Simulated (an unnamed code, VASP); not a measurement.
**ZnSe (Stilleite): VASP beside the unnamed code**

Aim: how closely do two programs agree when they are given the same cell, functional and k mesh? The structure shown is the end of the unnamed-code relaxation below.

Calculated with the unnamed code; plane waves, with VASP 6.6.1 beside it; PBE.

### Step 1. The structure

The structure is tetragonal, space group I-4m2 (No. 119). The conventional cell has a = 3.932 Å, b = 3.932 Å, c = 5.925 Å, α = 90.00°, β = 90.00°, γ = 90.00°. Zn has 4 Se at 2.46 Å nearest. Nearest to Se lie 4 Zn at 2.46 Å. Farther neighbours and most contacts between anions are not listed.

Structure file:

```cif
data_structure
_symmetry_space_group_name_H-M 'I-4m2'
_symmetry_Int_Tables_number 119
_cell_length_a 3.9320
_cell_length_b 3.9320
_cell_length_c 5.9245
_cell_angle_alpha 90.000
_cell_angle_beta 90.000
_cell_angle_gamma 90.000
_cell_volume 91.60
loop_
_atom_site_label
_atom_site_type_symbol
_atom_site_symmetry_multiplicity
_atom_site_Wyckoff_symbol
_atom_site_fract_x
_atom_site_fract_y
_atom_site_fract_z
_atom_site_occupancy
Zn1 Zn 2 a 0.00000 0.00000 0.00000 1
Se1 Se 2 c 0.00000 0.50000 0.25000 1
```

### Step 2. The unnamed code: relaxation, PBE

The unnamed code runs on its PAW soft_1 files.

This run makes the geometry at which the two programs are then compared.

The input, input.yaml:

```yaml
crystal:
  lattice:
    - [0.0, 2.7803250826, 2.9306607421]
    - [2.7803250826, 0.0, 2.9306607421]
    - [2.7803250826, 2.7803250826, 0.0]
  atoms:
    - { symbol: Zn, position: [0.0, 0.0, 0.0] }
    - { symbol: Se, position: [0.75, 0.75, 0.75] }
  conventional_axes: [[-1, 1, 1], [1, -1, 1], [1, 1, -1]]
kpoints:
  mp_grid: { grid: [12, 12, 12] }
hamiltonian:
  xc: pbe
  pseudopotentials: { kind: paw, paw: { folder: soft_1 } }
scf:
  occupations: { method: gaussian, width: 0.02 }
output:
  forces: true
  stress: true
  eigenvalues: true
relax:
  adjacent_minimum: "off"
  f_tol: 0.001
  max_steps: 60
  cell: { stress_tol: 0.01, fix: [a, b, gamma] }
```

The run is started by

```console
> dft run input.yaml --threads 4 --pin off --max-ram 10240MiB --backend cpu --events-out ev --progress --plain --runs-dir out
```

Numbers of over 12 decimals in the logs are rounded to 6 here.

Output:

```text
Engine: dft, x86_64-unknown-linux-gnu
Pseudopotentials: kind: paw
Pseudopotential: Zn, paw, valence charge 12, recommended cutoff 420 eV (normal), soft_1/Zn.paw
Pseudopotential: Se, paw, valence charge 16, recommended cutoff 420 eV (normal), soft_1/Se.paw
Functional definition: PBE
  parameter kappa = 0.804
  parameter beta = 0.066725
  exchange = pbe_x(kappa = kappa, mu = beta*pi^2/3)
  correlation = pbe_c(beta = beta)
Crystal: 2 atoms, lattice volume = 45.309 Å³
Basis set: ecut = 420 eV, 901 PW (Γ), exchange–correlation on 60×60×54 points (8 copies of the dense FFT grid, shifted against one another)
Bands: 18, of which v1, the nominal top of the filled ones, is band 14 counted from 1 (13 counted from 0)
Symmetry: 8 space group operations
Space group: I-4m2 (ITA 119), of the structure as read, at distance tolerance 3.6e-5 Å
k-points: 163 of 1728 (time reversal used)
Non-local potential: Zn, projectors of the file, l = 0: 2, l = 1: 2, l = 2: 3, l = 3: 1
Non-local potential: Se, projectors of the file, l = 0: 2, l = 1: 2, l = 2: 3, l = 3: 1
PAW form: soft (Blöchl's): semilocal exchange-correlation on the pseudo side does not see the compensation charge
PAW one-centre angular grid: Zn, 590 points (default); XC on 64 Gauss nodes
PAW one-centre angular grid: Se, 590 points (default); XC on 64 Gauss nodes
Initial density: superposition of atomic densities (chi_scale 0.1, normalization cell, long waves kept (reshape's long-wave potential 0.00 eV rms))
Initial wavefunctions: pseudopotential atomic-orbital guess
Functional: x = pbe(κ = 0.804, μ = 0.219515), c = pbe(β = 0.066725)
SCF iter   1: F=—  HF=-8789.860191 eV  |F-HF|=—  |Δ(HF+E_count)|=         —  Δρ=6.16e-2  dr2=1.05e0  ethr=3.10e-3  ⟨swp⟩=6.1  Hψ=15779  notcnv=0
preconditioner: auto → none  [insulator: Δε(μ)=1.090 eV  Ē_g=12.800 eV  σ=0.020 eV  W_gap=1.00  n_scr=14 (ndim 8)  ℏωp=23.4 eV  f_vac=0.055  D(μ)=0.00/eV (n_scr^D=0)  ε∞_Penn≈4.3]
SCF iter   2: F=—  HF=-8789.617717 eV  |F-HF|=—  |Δ(HF+E_count)|=   2.42e-1  Δρ=2.57e-2  dr2=1.99e-1  ethr=3.10e-3  ⟨swp⟩=3.0  Hψ=6802  notcnv=0
SCF iter   3: F=—  HF=-8789.531440 eV  |F-HF|=—  |Δ(HF+E_count)|=   8.63e-2  Δρ=1.23e-2  dr2=3.65e-2  ethr=7.11e-4  ⟨swp⟩=2.0  Hψ=6194  notcnv=0
SCF iter   4: F=—  HF=-8789.525844 eV  |F-HF|=—  |Δ(HF+E_count)|=   5.60e-3  Δρ=2.80e-3  dr2=2.05e-3  ethr=1.30e-4  ⟨swp⟩=2.1  Hψ=6203  notcnv=0
SCF iter   5: F=—  HF=-8789.526131 eV  |F-HF|=—  |Δ(HF+E_count)|=   2.87e-4  Δρ=1.02e-3  dr2=3.10e-4  ethr=7.32e-6  ⟨swp⟩=2.0  Hψ=5053  notcnv=0
SCF iter   6: F=—  HF=-8789.526212 eV  |F-HF|=—  |Δ(HF+E_count)|=   8.12e-5  Δρ=7.81e-5  dr2=2.10e-6  ethr=1.11e-6  ⟨swp⟩=2.0  Hψ=5309  notcnv=0
SCF iter   7: F=—  HF=-8789.526212 eV  |F-HF|=—  |Δ(HF+E_count)|=   3.45e-7  Δρ=3.62e-5  dr2=5.35e-7  ethr=7.50e-9  ⟨swp⟩=2.0  Hψ=5216  notcnv=0
SCF iter   8: F=-8789.526212 eV  HF=-8789.526212 eV  |F-HF|=4.07e-8  |Δ(HF+E_count)|=   1.38e-7  Δρ=1.43e-5  dr2=5.01e-8  ethr=3.57e-10  ⟨swp⟩=3.2  Hψ=13417  notcnv=0
SCF 1 converged in 8 iterations: F = -8789.526212 eV  dr2 = 5.01e-8
  greatest PAW one-centre occupation: 1.000 electrons in one spin orbital (limit 2), on the Se atom at site 1 (counted from 0), in its partial waves of l = 2
relax step   1: F+E_penalty+E_count = -8789.52621161 eV  Δ(F+E_penalty+E_count) = +0.000e0 eV  max|allowed force component| = 5.898e-17 eV/Å  Δτ_max = 0.0000 Å  P = +2.350 GPa  Ω = 45.309 Å³  fix = [a, b, gamma]  reactions: a +3.005, b +3.005 GPa  (8 SCF iters, dr2 threshold 1.00e-7 eV, accepted)
[...]
relax step   2: F+E_penalty+E_count = -8789.52750816 eV  Δ(F+E_penalty+E_count) = -1.297e-3 eV  max|allowed force component| = 8.847e-17 eV/Å  Δτ_max = 0.0000 Å  P = +1.839 GPa  Ω = 45.650 Å³  energy of the carried Pulay correction = -1.396e-4 eV  fix = [a, b, gamma]  reactions: a +2.602, b +2.602 GPa  (4 SCF iters, dr2 threshold 2.00e-7 eV, accepted)
[...]
relax step   3: F+E_penalty+E_count = -8789.52759530 eV  Δ(F+E_penalty+E_count) = -8.714e-5 eV  max|allowed force component| = 5.031e-17 eV/Å  Δτ_max = 0.0000 Å  P = +1.624 GPa  Ω = 45.798 Å³  energy of the carried Pulay correction = -1.995e-4 eV  fix = [a, b, gamma]  reactions: a +2.433, b +2.433 GPa  (4 SCF iters, dr2 threshold 2.00e-7 eV, accepted)
[...]
relax step   4: F+E_penalty+E_count = -8789.52779850 eV  Δ(F+E_penalty+E_count) = -2.032e-4 eV  max|allowed force component| = 5.031e-17 eV/Å  Δτ_max = 0.0000 Å  P = +1.623 GPa  Ω = 45.798 Å³  fix = [a, b, gamma]  reactions: a +2.433, b +2.433 GPa  stress off target by 3.60e-3 GPa on what of the cell is left free  SCF on the basis re-selected at this cell (its energy is not comparable with the rows above)  (8 SCF iters)
basis re-selected at this cell: Δ(F+E_penalty+E_count) = -2.032e-4 eV, ΔP = -0.001 GPa vs the last step (what re-selecting the basis moved, of the pressure what is left beyond the Pulay correction that the steps carried, after the strain that the cell walked since its last selection, with what the two solves' SCF thresholds leave and, on support functions, any second-order correction that the steps lacked; it is no m [...]
SCF converged after 8 iterations
Free energy (F): -8789.527799 eV
Harris-Foulkes:  -8789.527799 eV  (|F-HF|=3.64e-12)
Internal energy: -8789.527799 eV  (E = F + TS)
E sigma→0 (E₀):  -8789.527799 eV
Fermi energy:    7.118026 eV
--- Per-component energies (eV) ---
  E_band       = -389.965728
  E_kinetic    = 258.110137
  E_local      = -4846.226299  (includes V_loc(G=0)·N_el)
  E_nonlocal   = 466.061197
  E_hartree    = 2241.047136
  E_xc         = -163.459381
  E_vxc        = -141.297157  (∫ρ·V_xc dr)
  E_paw        = -4028.170421  (= ΣΔE_a)
  E_vpaw       = -608.707302  (= ΣTr[D̂ρ^β])
  E_aug_tail   = -0.000607  (compensation charges beyond the density's cutoff)
  E_ewald      = -2716.889561
  E_smearing   = -0.000000  (= −TS)
  E_closure    = -0.000000  (closes the sum)
  Σ components = -8789.527799   (vs F -8789.527799, Δ=0.00e0)
--- Forces (eV/Å), atoms counted from 1 ---
  atom   1  Zn    -0.00000000     0.00000000    -0.00000000
  atom   2  Se     0.00000000    -0.00000000     0.00000000
  max |Σ_I F_I| component: 9.37e-17 eV/Å
--- Stress (GPa, compression-positive) ---
        2.433335       0.000000      -0.000000
        0.000000       2.433335      -0.000000
       -0.000000      -0.000000       0.003603
  P = ⅓ Tr σ = 1.6234 GPa (16.234 kbar)
--- Band table (eV; the first three rows and the last of 163) ---
  k-point 0: bands = [... 10 lower, 0.3070, 6.2774, 6.5399, 6.5399, 7.6959, 12.2850, 12.2850, 12.3102]
  k-point 1: bands = [... 10 lower, 0.3056, 5.6902, 6.3028, 6.4789, 8.3112, 12.1742, 12.4106, 12.4538]
  k-point 2: bands = [... 10 lower, 0.3028, 4.5529, 6.0908, 6.3226, 8.9687, 12.2228, 12.7175, 12.7530]
  k-point 162: bands = [... 10 lower, 0.4284, 1.4995, 4.5291, 4.5291, 9.6690, 10.3145, 16.7081, 17.6828]
--- Relaxed structure (3 steps of the walk, 3 accepted, 1 SCFs on fresh bases) ---
  F+E_penalty+E_count = -8789.52779850 eV   max|allowed force component| = 5.031e-17 eV/Å   (the final SCF, on the basis selected at the relaxed cell)
  cell:  # Å, volume = 45.7979 Å³
    - [0, 2.7803250826, 2.962266]
    - [2.7803250826, 0, 2.962266]
    - [2.7803250826, 2.7803250826, 0]
  atoms:
    - { symbol: Zn, position: [0, 0, 0] }
    - { symbol: Se, position: [0.75, 0.75, 0.750000] }
```

Elapsed: 29 s, on 4 threads of AMD EPYC (Zen 3), shared host; peak memory 0.52 GiB.

### Step 3. VASP: single point, PBE, pair 1

The same cell, functional, mesh and smearing now go to VASP, with its own data sets.

Lines of VASP's logs that name or quote its potential files are left out.

The input, INCAR:

```
SYSTEM = ZnSe
PREC = Accurate
ENCUT = 500
EDIFF = 1E-06
NELM = 120
ISMEAR = 0
SIGMA = 0.02
LREAL = .FALSE.
ALGO = Normal
GGA = PE
NBANDS = 15
LORBIT = 11
LWAVE = .FALSE.
LCHARG = .FALSE.
ISIF = 2
LASPH = .TRUE.
GGA_COMPAT = .FALSE.
EFERMI = MIDGAP
KPAR = 2
```

The input, POSCAR:

```
ZnSe
1.0
    0.0000000000      2.7803250826      2.9622657746
    2.7803250826      0.0000000000      2.9622657746
    2.7803250826      2.7803250826      0.0000000000
Zn Se
1 1
Direct
    0.0000000000      0.0000000000      0.0000000000
    0.7500000000      0.7500000000      0.7500000000
```

The input, KPOINTS:

```
Automatic mesh
0
Gamma
12 12 12
0 0 0
```

Potentials, in the order of the species: Zn and Se (PBE family, release 64).

The run is started by

```console
> mpirun -np 2 vasp_std
```

Output:

```text
[banner, memory and clock lines left out]
running    2 mpi-ranks, on    1 nodes
 distrk:  each k-point on    1 cores,    2 groups
 distr:  one band on    1 cores,    1 groups

 POSCAR found type information on POSCAR ZnSe
 POSCAR found :  2 types and       2 ions
 LDA part: xc-table for (Slater+PW92), standard interpolation
 POSCAR, INCAR and KPOINTS ok, starting setup
 FFT: planning ... GRIDC
 FFT: planning ... GRID_SOFT
 FFT: planning ... GRID
 WAVECAR not read
 entering main loop
       N       E                     dE             d eps       ncg     rms          rms(c)
DAV:   1     0.857830310027E+02    0.85783E+02   -0.86880E+03  4898   0.133E+03
DAV:   2    -0.784390795741E+00   -0.86567E+02   -0.81560E+02  5443   0.255E+02
DAV:   3    -0.625552681205E+01   -0.54711E+01   -0.54488E+01  6108   0.634E+01
DAV:   4    -0.630128865140E+01   -0.45762E-01   -0.45757E-01  5695   0.626E+00
DAV:   5    -0.630151636784E+01   -0.22772E-03   -0.22772E-03  6374   0.405E-01    0.468E+00
DAV:   6    -0.602913270880E+01    0.27238E+00   -0.57338E-01  7226   0.253E+01    0.358E+00
DAV:   7    -0.601038343832E+01    0.18749E-01   -0.16312E-01  5541   0.375E+00    0.152E+00
DAV:   8    -0.601021268176E+01    0.17076E-03   -0.45624E-03  6577   0.678E-01    0.453E-01
DAV:   9    -0.601045149382E+01   -0.23881E-03   -0.11158E-03  5800   0.265E-01    0.680E-02
DAV:  10    -0.601055024113E+01   -0.98747E-04   -0.16584E-04  6137   0.104E-01    0.195E-02
DAV:  11    -0.601055146250E+01   -0.12214E-05   -0.30860E-05  5590   0.446E-02    0.518E-03
DAV:  12    -0.601055260911E+01   -0.11466E-05   -0.38684E-06  6220   0.126E-02    0.337E-03
DAV:  13    -0.601055266565E+01   -0.56538E-07   -0.54142E-07  4391   0.611E-03
   1 F= -.60105527E+01 E0= -.60105527E+01  d E =0.000000E+00
```

From OUTCAR (step 3):

```text
ion  position               nearest neighbor table
   1  0.000  0.000  0.000-   2 2.46   2 2.46   2 2.46   2 2.46
   2  0.750  0.750  0.750-   1 2.46   1 2.46   1 2.46   1 2.46

  LATTYP: Found a body centered tetragonal cell.
 ALAT       =     3.9319734396
 C/A-ratio  =     1.5067577745

 Subroutine GETGRP returns: Found  8 space group operations
 (whereof  8 operations were pure point group operations)

The static configuration has the point symmetry D_2d.

 Found    163 irreducible k-points:

   k-points           NKPTS =    163   k-points in BZ     NKDIM =    163   number of bands    NBANDS=     15

   dimension x,y,z NGX =    30 NGY =   30 NGZ =   30
   dimension x,y,z NGXF=    60 NGYF=   60 NGZF=   60

   ENCUT  =  500.0 eV  36.75 Ry    6.06 a.u.   7.41  7.41  7.17*2*pi/ulx,y,z

   NELECT =      18.0000    total number of electrons

 k-points in reciprocal lattice and weights: Automatic mesh
   0.00000000  0.00000000  0.00000000       0.001
   0.08333333 -0.00000000  0.00000000       0.005
   0.16666667 -0.00000000  0.00000000       0.005
   0.25000000 -0.00000000  0.00000000       0.005
   0.33333333 -0.00000000  0.00000000       0.005
   0.41666667 -0.00000000  0.00000000       0.005
   0.50000000 -0.00000000  0.00000000       0.002
   0.08333333  0.08333333  0.00000000       0.001
   0.16666667  0.08333333  0.00000000       0.005
[...]
-0.33333333  0.16666667  0.50000000       0.002
  -0.25000000  0.25000000  0.50000000       0.001

 average (electrostatic) potential at core
       1 -37.1353       2 -56.0070

 E-fermi :   2.2225

 k-point     1 :       0.0000    0.0000    0.0000
  band No.  band energies     occupation
    ...
      5      -4.6067      2.00000
      6      -4.5966      2.00000
      7       1.3802      2.00000
      8       1.6418      2.00000
      9       1.6418      2.00000
     10       2.8033      0.00000
     11       7.3789      0.00000
     12       7.3789      0.00000
     13       7.4048      0.00000
     14      11.4398      0.00000
    ...

 k-point     2 :       0.0833   -0.0000    0.0000
  band No.  band energies     occupation
    ...
      5      -4.6066      2.00000
      6      -4.5979      2.00000
      7       0.7916      2.00000
      8       1.4051      2.00000
      9       1.5808      2.00000
     10       3.4192      0.00000
     11       7.2707      0.00000
     12       7.5046      0.00000
     13       7.5488      0.00000
     14      11.7773      0.00000
    ...

 k-point     3 :       0.1667   -0.0000    0.0000
  band No.  band energies     occupation
    ...
      5      -4.6052      2.00000
      6      -4.6007      2.00000
      7      -0.3470      2.00000
      8       1.1930      2.00000
      9       1.4247      2.00000
     10       4.0763      0.00000
     11       7.3242      0.00000
     12       7.8115      0.00000
     13       7.8494      0.00000
     14      11.5653      0.00000
    ...

  Total        0.7602118      0.7602118      0.0706281      0.0000000      0.0000000     -0.0000000
  in kB       26.5949998     26.5949998      2.4708318      0.0000000      0.0000000     -0.0000000
  external PRESSURE =      18.5536105 kB  Pullay stress =       0.0000000 kB

  energy-cutoff  :      500.00
  volume of cell :       45.80
      direct lattice vectors                 reciprocal lattice vectors
     0.000000000  2.780325083  2.962265775    -0.179835086  0.179835086  0.168789716
     2.780325083  0.000000000  2.962265775     0.179835086 -0.179835086  0.168789716
     2.780325083  2.780325083  0.000000000     0.179835086  0.179835086 -0.168789716

 POSITION                                       TOTAL-FORCE (eV/Angst)
 -----------------------------------------------------------------------------------
      0.00000      0.00000      0.00000        -0.000000     -0.000000      0.000000
      4.17049      4.17049      4.44340         0.000000      0.000000     -0.000000
 -----------------------------------------------------------------------------------
    total drift:                                0.000000      0.000000      0.000000

  FREE ENERGIE OF THE ION-ELECTRON SYSTEM (eV)
  ---------------------------------------------------
  free  energy   TOTEN  =        -6.0105526656 eV

  energy  without entropy=       -6.0105526656  energy(sigma->0) =       -6.01055267

 total charge
# of ion       s       p       d       tot
------------------------------------------
    1        0.532   0.439   9.785  10.757
    2        1.437   2.424   0.030   3.890
--------------------------------------------------
tot          1.969   2.863   9.814  14.647

[... 3 further parts left out ...]
```

The gap is read on the k-mesh alone, so it is an upper bound where the band edges lie off the mesh.

### Step 4. Comparison

Known differences besides the potentials themselves: the data sets hold 28 valence electrons in the unnamed code (on its PAW soft_1 files) and 18 in VASP; the cutoff is 420 eV in the unnamed code and 500 eV in VASP; the unnamed code's pressure holds a Pulay correction, VASP's none. Total energies have different zeros and are not compared.

The two programs side by side:

```
              quantity  unnamed  VASP  difference
        pressure (GPa)    1.62   1.86       -0.23
gap on the k mesh (eV)   1.156  1.161      -0.006
```

A gap on the mesh is an upper bound, since the band edges may lie between its points.

### Step 5. The unnamed code: relaxation, PBE

This run makes the geometry at which the two programs are then compared. The cell compared in this pair holds 45.33 Å³, against 45.80 Å³ for the pair before.

The structure compared here is the end of the unnamed-code relaxation.

Edit input.yaml of step 2 so:

```diff
@@ -2,5 +2,5 @@
   lattice:
-    - [0.0, 2.7803250826, 2.9306607421]
-    - [2.7803250826, 0.0, 2.9306607421]
-    - [2.7803250826, 2.7803250826, 0.0]
+    - [0.0, 2.7516619374, 2.9622657746]
+    - [2.7516619374, 0.0, 2.9622657746]
+    - [2.7516619374, 2.7516619374, 0.0]
   atoms:
```

The run is started by

```console
> dft run input.yaml --threads 4 --pin off --max-ram 10240MiB --backend cpu --events-out ev --progress --plain --runs-dir out
```

Output:

```text
[...]
Crystal: 2 atoms, lattice volume = 44.858 Å³
Basis set: ecut = 420 eV, 901 PW (Γ), exchange–correlation on 60×60×54 points (8 copies of the dense FFT grid, shifted against one another)
Bands: 18, of which v1, the nominal top of the filled ones, is band 14 counted from 1 (13 counted from 0)
Symmetry: 8 space group operations
[...]
k-points: 163 of 1728 (time reversal used)
[...]
k-point 162: bands = [... 10 lower, 0.5224, 1.5173, 4.7164, 4.7164, 9.8643, 10.5842, 16.7668, 17.8918]
--- Relaxed structure (3 steps of the walk, 3 accepted, 1 SCFs on fresh bases) ---
[...]
cell:  # Å, volume = 45.3329 Å³
    - [0, 2.7516619374, 2.993598]
    - [2.7516619374, 0, 2.993598]
    - [2.7516619374, 2.7516619374, 0]
  atoms:
    - { symbol: Zn, position: [0, 0, 0] }
    - { symbol: Se, position: [0.750000, 0.750000, 0.750000] }
[key lines of the parts left out:]
SCF converged after 8 iterations
Free energy (F): -8789.510797 eV
Fermi energy:    7.282443 eV
P = ⅓ Tr σ = 2.2331 GPa (22.331 kbar)
```

The job ended after 29 s (4 threads of AMD EPYC (Zen 3), shared host; peak memory 0.52 GiB).

### Step 6. VASP: single point, PBE, pair 2

The same cell, functional, mesh and smearing now go to VASP, with its own data sets.

INCAR is that of step 3.

The input, POSCAR:

```
ZnSe
1.0
    0.0000000000      2.7516619374      2.9935983019
    2.7516619374      0.0000000000      2.9935983019
    2.7516619374      2.7516619374      0.0000000000
Zn Se
1 1
Direct
    0.0000000000      0.0000000000      0.0000000000
    0.7500000000      0.7500000000      0.7500000000
```

KPOINTS is that of step 3.

The run is started by

```console
> mpirun -np 2 vasp_std
```

Output:

```text
[... set-up lines as in an earlier step ...]
 entering main loop
       N       E                     dE             d eps       ncg     rms          rms(c)
DAV:   1     0.861424185070E+02    0.86142E+02   -0.86283E+03  4890   0.133E+03
DAV:   2    -0.901310885421E+00   -0.87044E+02   -0.82124E+02  5450   0.257E+02
DAV:   3    -0.624179381886E+01   -0.53405E+01   -0.53182E+01  5912   0.629E+01
DAV:   4    -0.628583263265E+01   -0.44039E-01   -0.44032E-01  5919   0.615E+00
[...]
DAV:  11    -0.599297346138E+01    0.37199E-06   -0.31812E-05  5541   0.460E-02    0.515E-03
DAV:  12    -0.599297455161E+01   -0.10902E-05   -0.40994E-06  6178   0.128E-02    0.325E-03
DAV:  13    -0.599297461428E+01   -0.62670E-07   -0.52228E-07  4447   0.599E-03
   1 F= -.59929746E+01 E0= -.59929746E+01  d E =0.000000E+00
```

OUTCAR, selected parts (step 6):

```text
  Total        1.0121868      1.0121868      0.0726402      0.0000000      0.0000000      0.0000000
  in kB       35.7731829     35.7731829      2.5672824      0.0000000      0.0000000      0.0000000
  external PRESSURE =      24.7045494 kB  Pullay stress =       0.0000000 kB

 POSITION                                       TOTAL-FORCE (eV/Angst)
 -----------------------------------------------------------------------------------
      0.00000      0.00000      0.00000         0.000000      0.000000      0.000000
      4.12749      4.12749      4.49040         0.000000      0.000000     -0.000000
 -----------------------------------------------------------------------------------
    total drift:                               -0.000002     -0.000002      0.000011

  FREE ENERGIE OF THE ION-ELECTRON SYSTEM (eV)
  ---------------------------------------------------
  free  energy   TOTEN  =        -5.9929746143 eV

  energy  without entropy=       -5.9929746143  energy(sigma->0) =       -5.99297461

[... 1 part as in an earlier step ...]

[... 2 further parts left out ...]
[key lines of the parts left out:]
E-fermi :   2.3371
```

The run ends at a pressure of 2.47 GPa.

(Continued in part 2 of 2.)

[Lines on the potential files, build, host, timing and source positions are cut from VASP's logs without a mark.]

[Logs are printed without paths, hosts, clocks, repeated set-up lines and the standing remarks that a program may print on its own settings, such as how far it seeks lower states.]

[Hosts, paths, dates, database ids (printed as entryN), source tags and the programs' standing remarks are cut or masked in the printed files.]

[VASP runs that did not converge can be left out without a line of their own.]
